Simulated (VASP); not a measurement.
# Na3Ca (Fm-3m) in VASP: single point with r2SCAN+D3(BJ)

Aim: the single point of Na3Ca with r2SCAN+D3(BJ).

All numbers are computed with VASP 6.6.1; they aren't measurements. Logs are shortened: lines on timing, memory, paths and dates and some standing lists are left out, and cuts for length are marked.

## Step 1: The cell of the first run

The structure is cubic, space group Fm-3m (No. 225). Conventional cell: a = 8.470 Å, b = 8.470 Å, c = 8.470 Å, α = 90.00°, β = 90.00°, γ = 90.00°. Na (site symmetry -43m) has 10 Na at 3.67 to 4.24 Å and 4 Ca at 3.67 Å within 4.8 Å. Na (site symmetry m-3m) has 8 Na at 3.67 Å and 6 Ca at 4.24 Å within 4.8 Å. Within 4.8 Å of Ca (site symmetry m-3m) lie 14 Na at 3.67 to 4.24 Å.

## Step 2: Single point, r2SCAN+D3(BJ)

Input file POSCAR:

```
Na3Ca
1.0
    0.0000000000      4.2351200000      4.2351200000
    4.2351200000      0.0000000000      4.2351200000
    4.2351200000      4.2351200000      0.0000000000
Na Ca
3 1
Direct
    0.2500000000      0.2500000000      0.2500000000
    0.7500000000      0.7500000000      0.7500000000
    0.5000000000      0.5000000000      0.5000000000
    0.0000000000      0.0000000000      0.0000000000
```

Input file INCAR.step1:

```
SYSTEM = Na3Ca
ALGO = Normal ; EDIFF = 1E-5
ENCUT = 550 ; GGA = PE
GGA_COMPAT = .FALSE. ; ISMEAR = -1
LASPH = .TRUE. ; LCHARG = .FALSE.
LREAL = .FALSE. ; LWAVE = .TRUE.
NBANDS = 24 ; NELM = 120
PREC = Accurate ; SIGMA = 0.1
```

Input file INCAR.step2:

```
SYSTEM = Na3Ca
ALGO = Normal ; EDIFF = 1E-6
ENCUT = 550 ; GGA_COMPAT = .FALSE.
ISIF = 2 ; ISMEAR = -1
ISTART = 1 ; IVDW = 12
LASPH = .TRUE. ; LCHARG = .FALSE.
LMIXTAU = .TRUE. ; LREAL = .FALSE.
LWAVE = .FALSE. ; METAGGA = R2SCAN
NBANDS = 24 ; NELM = 120
PREC = Accurate ; SIGMA = 0.1
VDW_A1 = 0.49484001 ; VDW_A2 = 5.73083694
VDW_S6 = 1.0 ; VDW_S8 = 0.78981345
```

Input file KPOINTS:

```
k-points
0
G
  5 5 5
  0 0 0
```

Potentials or basis: VASP PAW PBE potentials, release 64 (Na_pv, Ca_sv).

Run with:

```sh
> cat potpaw_PBE.64/Na_pv/POTCAR potpaw_PBE.64/Ca_sv/POTCAR > POTCAR
> cp INCAR.step1 INCAR
> mpirun -np 1 vasp_std > vasp.out
> cp INCAR.step2 INCAR
> mpirun -np 1 vasp_std > vasp.out
```

OUTCAR:

```text
SYSTEM = Na3Ca
   EDIFF = 1E-6
   ENCUT = 550
   ISIF = 2
   ISMEAR = -1
   ISTART = 1
   IVDW = 12
   LASPH = .TRUE.
   LREAL = .FALSE.
   METAGGA = R2SCAN
   NELM = 120
   PREC = Accurate
 IVDW          = 12

 ion  position               nearest neighbor table
   1  0.250  0.250  0.250-
   2  0.750  0.750  0.750-
   3  0.500  0.500  0.500-
   4  0.000  0.000  0.000-

  LATTYP: Found a face centered cubic cell.
 ALAT       =     8.4702400000

  Lattice vectors:

 A1 = (   0.0000000000,   4.2351200000,   4.2351200000)
 A2 = (   4.2351200000,   0.0000000000,   4.2351200000)
 A3 = (   4.2351200000,   4.2351200000,   0.0000000000)

Analysis of symmetry for initial positions (statically):
=====================================================================
 Subroutine PRICEL returns:
 Original cell was already a primitive cell.

 Routine SETGRP: Setting up the symmetry group for a
 face centered cubic supercell.

 Subroutine GETGRP returns: Found 48 space group operations
 (whereof 48 operations were pure point group operations)
 out of a pool of 48 trial point group operations.

The static configuration has the point symmetry O_h .

Analysis of symmetry for dynamics (positions and initial velocities):
=====================================================================
 Subroutine PRICEL returns:
 Original cell was already a primitive cell.

 Routine SETGRP: Setting up the symmetry group for a
 face centered cubic supercell.

 Subroutine GETGRP returns: Found 48 space group operations
 (whereof 48 operations were pure point group operations)
 out of a pool of 48 trial point group operations.

The dynamic configuration has the point symmetry O_h .

 Subroutine INISYM returns: Found 48 space group operations
 (whereof 48 operations are pure point group operations),
 and found     1 'primitive' translations

----------------------------------------------------------------------------------------

                                     Primitive cell

  volume of cell :     151.9243

  direct lattice vectors                    reciprocal lattice vectors
     0.000000000  4.235120000  4.235120000    -0.118060409  0.118060409  0.118060409
     4.235120000  0.000000000  4.235120000     0.118060409 -0.118060409  0.118060409
     4.235120000  4.235120000  0.000000000     0.118060409  0.118060409 -0.118060409

  length of vectors
     5.989364142  5.989364142  5.989364142     0.204486627  0.204486627  0.204486627

  position of ions in fractional coordinates (direct lattice)
     0.250000000  0.250000000  0.250000000
     0.750000000  0.750000000  0.750000000
     0.500000000  0.500000000  0.500000000
     0.000000000  0.000000000  0.000000000

  ion indices of the primitive-cell ions
   primitive index   ion index
                 1           1
                 2           2
                 3           3
                 4           4

----------------------------------------------------------------------------------------

 KPOINTS: k-points

Automatic generation of k-mesh.
 Grid dimensions read from file:
 generate k-points for:    5    5    5

 Generating k-lattice:

  Cartesian coordinates                     Fractional coordinates (reciprocal lattice)
    -0.023612082  0.023612082  0.023612082     0.200000000  0.000000000  0.000000000
     0.023612082 -0.023612082  0.023612082     0.000000000  0.200000000  0.000000000
     0.023612082  0.023612082 -0.023612082     0.000000000  0.000000000  0.200000000

  Length of vectors
     0.040897325  0.040897325  0.040897325

  Shift w.r.t. Gamma in fractional coordinates (k-lattice)
     0.000000000  0.000000000  0.000000000

 Subroutine IBZKPT returns following result:
 ===========================================

 Found     10 irreducible k-points:

 Following reciprocal coordinates:
            Coordinates               Weight
  0.000000  0.000000  0.000000      1.000000
  0.200000  0.000000  0.000000      8.000000
  0.400000  0.000000  0.000000      8.000000
  0.200000  0.200000  0.000000      6.000000
  0.400000  0.200000  0.000000     24.000000
 -0.400000  0.200000  0.000000     24.000000
 -0.200000  0.200000  0.000000     12.000000
  0.400000  0.400000  0.000000      6.000000
 -0.400000  0.400000  0.000000     12.000000
 -0.400000  0.400000  0.200000     24.000000
   k-points           NKPTS =     10   k-points in BZ     NKDIM =     10   number of bands    NBANDS=     24
   number of dos      NEDOS =    301   number of ions     NIONS =      4
   total plane-waves  NPLWV = 110592
   dimension x,y,z NGX =    48 NGY =   48 NGZ =   48
   dimension x,y,z NGXF=    96 NGYF=   96 NGZF=   96
   ions per type =               3   1
   NGX,Y,Z   is equivalent  to a cutoff of  13.32, 13.32, 13.32 a.u.
   NGXF,Y,Z  is equivalent  to a cutoff of  26.65, 26.65, 26.65 a.u.
 SYSTEM =  Na3Ca
   PREC   = accura    normal or accurate (medium, high low for compatibility)
   ISTART =      1    job   : 0-new  1-cont  2-samecut
   ICHARG =      0    charge: 1-file 2-atom 10-const
   ISPIN  =      1    spin polarized calculation?
   LNONCOLLINEAR =      F non collinear calculations
   LSORBIT =      F    spin-orbit coupling
   LASPH  =      T    aspherical Exc in radial PAW
   ENCUT  =  550.0 eV  40.42 Ry    6.36 a.u.  11.45 11.45 11.45*2*pi/ulx,y,z
   NELM   =    120;   NELMIN=  2; NELMDL=  0     # of ELM steps
   EDIFF  = 0.1E-05   stopping-criterion for ELM
   LREAL  =      F    real-space projection
   EDIFFG = 0.1E-04   stopping-criterion for IOM
   NSW    =      0    number of steps for IOM
   IBRION =     -1    ionic relax: 0-MD 1-quasi-New 2-CG
   NFREE  =      0    steps in history (QN), initial steepest desc. (CG)
   ISIF   =      2    stress and relaxation
   ISYM   =      2    0-nonsym 1-usesym 2-fastsym
   POTIM  = 0.5000    time-step for ionic-motion
   TEBEG  =    0.0;   TEEND  =   0.0 temperature during run
   PSTRESS=    0.0 pullay stress
   NELECT =      31.0000    total number of electrons
   NUPDOWN=      -1.0000    fix difference up-down
   EMIN   =  10.00;   EMAX   =-10.00  energy-range for DOS
   EFERMI =   0.00;   METHOD = LEGACY
   ISMEAR =    -1;   SIGMA  =   0.10  broadening in eV -4-tet -1-fermi 0-gaus
   EFERMI_NEDOS =   21; number of points for ismear=-14 and -15
   IALGO  =     38    algorithm
   IMIX   =      4    mixing-type and parameters
     AMIX     =   0.40;   BMIX     =  1.00
     AMIX_MAG =   1.60;   BMIX_MAG =  1.00
  volume/ion in A,a.u.               =      37.98       256.31
  Fermi-wavevector in a.u.,A,eV,Ry     =   0.963799  1.821315 12.638560  0.928908
  Thomas-Fermi vector in A             =   2.093375
   LORBIT       =      0    0 simple, 1 ext, 2 COOP (PROOUT), +10 PAW based schemes
   METAGGA = R2SCAN    functional components
   LHFCALC =     F    Hartree Fock is set to
   AEXX    =    0.0000 exact exchange contribution
   IVDW    =    12    specifies the selected vdW correction
   LEPSILON=     F    determine dielectric tensor
   LRPA    =     F    only Hartree local field effects (RPA)
 non-spin polarized calculation
  energy-cutoff  :      550.00
  volume of cell :      151.92
 maximum number of plane-waves:      4477
 NGX is ok and might be reduce to    48
   NGX = 23   NGY = 23   NGZ = 23

 number of electron      31.0000012 magnetization

 Free energy of the ion-electron system (eV)
  ---------------------------------------------------
  ext. energy  EPLUGINS =         0.00000000
  ---------------------------------------------------
  free energy    TOTEN  =       -17.43117171 eV

  energy without entropy =      -17.36136991  energy(sigma->0) =      -17.39627081

 E-fermi :   0.8307     XC(G=0):  -7.3458

 val. band max:        0.8154449818   @ k =  -0.4000   0.2000   0.0000
 cond. band min:       1.0582148897   @ k =   0.2000   0.0000   0.0000
 fundamental gap:      0.2427699079
 Fermi energy:         0.8306594793

 k-point     1 :       0.0000    0.0000    0.0000
  band No.  band energies     occupation
      1     -43.8920      2.00000
      2     -24.8453      2.00000
      3     -24.8453      2.00000
      4     -24.8453      2.00000
      5     -24.8447      2.00000
      6     -24.8447      2.00000
[... 16 lines left out ...]
     23       5.6172      0.00000
     24       5.8541      0.00000

 k-point     2 :       0.2000    0.0000    0.0000
  band No.  band energies     occupation
      1     -43.8920      2.00000
      2     -24.8475      2.00000
      3     -24.8467      2.00000
      4     -24.8467      2.00000
      5     -24.8437      2.00000
      6     -24.8437      2.00000
[... 16 lines left out ...]
     23       5.0506      0.00000
     24       5.4782      0.00000

 k-point     3 :       0.4000    0.0000    0.0000
  band No.  band energies     occupation
      1     -43.8920      2.00000
      2     -24.8480      2.00000
      3     -24.8480      2.00000
      4     -24.8470      2.00000
      5     -24.8432      2.00000
      6     -24.8432      2.00000
[... 16 lines left out ...]
     23       4.4414      0.00000
     24       5.4447      0.00000

 k-point     4 :       0.2000    0.2000    0.0000
  band No.  band energies     occupation
      1     -43.8920      2.00000
      2     -24.8487      2.00000
      3     -24.8487      2.00000
      4     -24.8455      2.00000
      5     -24.8428      2.00000
      6     -24.8423      2.00000
[... 16 lines left out ...]
     23       4.7565      0.00000
     24       5.3874      0.00000

 k-point     5 :       0.4000    0.2000    0.0000
  band No.  band energies     occupation
      1     -43.8920      2.00000
      2     -24.8501      2.00000
      3     -24.8496      2.00000
      4     -24.8466      2.00000
      5     -24.8418      2.00000
      6     -24.8415      2.00000
[... 73 lines left out ...]
 k-point     8 :       0.4000    0.4000    0.0000
  band No.  band energies     occupation
      1     -43.8920      2.00000
      2     -24.8521      2.00000
      3     -24.8521      2.00000
      4     -24.8457      2.00000
      5     -24.8401      2.00000
      6     -24.8401      2.00000
[... 16 lines left out ...]
     23       4.6016      0.00000
     24       5.3502      0.00000

 k-point     9 :      -0.4000    0.4000    0.0000
  band No.  band energies     occupation
      1     -43.8920      2.00000
      2     -24.8519      2.00000
      3     -24.8512      2.00000
      4     -24.8460      2.00000
      5     -24.8425      2.00000
      6     -24.8403      2.00000
[... 16 lines left out ...]
     23       4.7296      0.00000
     24       5.4699      0.00000

 k-point    10 :      -0.4000    0.4000    0.2000
  band No.  band energies     occupation
      1     -43.8920      2.00000
      2     -24.8516      2.00000
      3     -24.8488      2.00000
      4     -24.8472      2.00000
      5     -24.8442      2.00000
      6     -24.8402      2.00000
[... 16 lines left out ...]
     23       4.9437      0.00000
     24       5.6084      0.00000

------------------------ aborting loop because EDIFF is reached ----------------------------------------

 Edisp (eV)   -0.32189

 E8    (eV) :    -0.1267

  FORCE on cell =-STRESS in cart. coord.  units (eV):
  Direction    XX          YY          ZZ          XY          YZ          ZX
  --------------------------------------------------------------------------------------
  -------------------------------------------------------------------------------------
  Total      -0.11420    -0.11420    -0.11420    -0.00000    -0.00000     0.00000
  in kB      -1.20429    -1.20429    -1.20429    -0.00000    -0.00000     0.00000
  external pressure =       -1.20 kB  Pullay stress =        0.00 kB

 VOLUME and BASIS-vectors are now :
 -----------------------------------------------------------------------------
  energy-cutoff  :      550.00
  volume of cell :      151.92
      direct lattice vectors                 reciprocal lattice vectors
     0.000000000  4.235120000  4.235120000    -0.118060409  0.118060409  0.118060409
     4.235120000  0.000000000  4.235120000     0.118060409 -0.118060409  0.118060409
     4.235120000  4.235120000  0.000000000     0.118060409  0.118060409 -0.118060409

 POSITION                                       TOTAL-FORCE (eV/Angst)
 -----------------------------------------------------------------------------------
      2.11756      2.11756      2.11756        -0.000000     -0.000000     -0.000000
      6.35268      6.35268      6.35268         0.000000      0.000000      0.000000
      4.23512      4.23512      4.23512         0.000000      0.000000     -0.000000
      0.00000      0.00000      0.00000         0.000000      0.000000     -0.000000
 -----------------------------------------------------------------------------------
    total drift:                               -0.000000     -0.000000      0.000000

  FREE ENERGIE OF THE ION-ELECTRON SYSTEM (eV)
  ---------------------------------------------------
  free  energy   TOTEN  =       -17.7530578050 eV

  energy  without entropy=      -17.6832560054  energy(sigma->0) =      -17.71815691
```

It took 4.4 min on 1 thread of Intel Xeon 8481C, shared host; peak memory 0.37 GiB.

What came out:

```yaml
Free_energy: -17.7531 eV
Pressure: -0.1 GPa
Band_gap_on_the_k_mesh: zero (an odd number of electrons rules out a gap without spin polarisation)
Dispersion_energy_per_atom: -0.080 eV
```

Caveat: three body term missing; the PAW data sets were made with another functional, which shifts forces and pressure a little.

The gap in the log of VASP goes by the Fermi energy; the results here count the filled bands.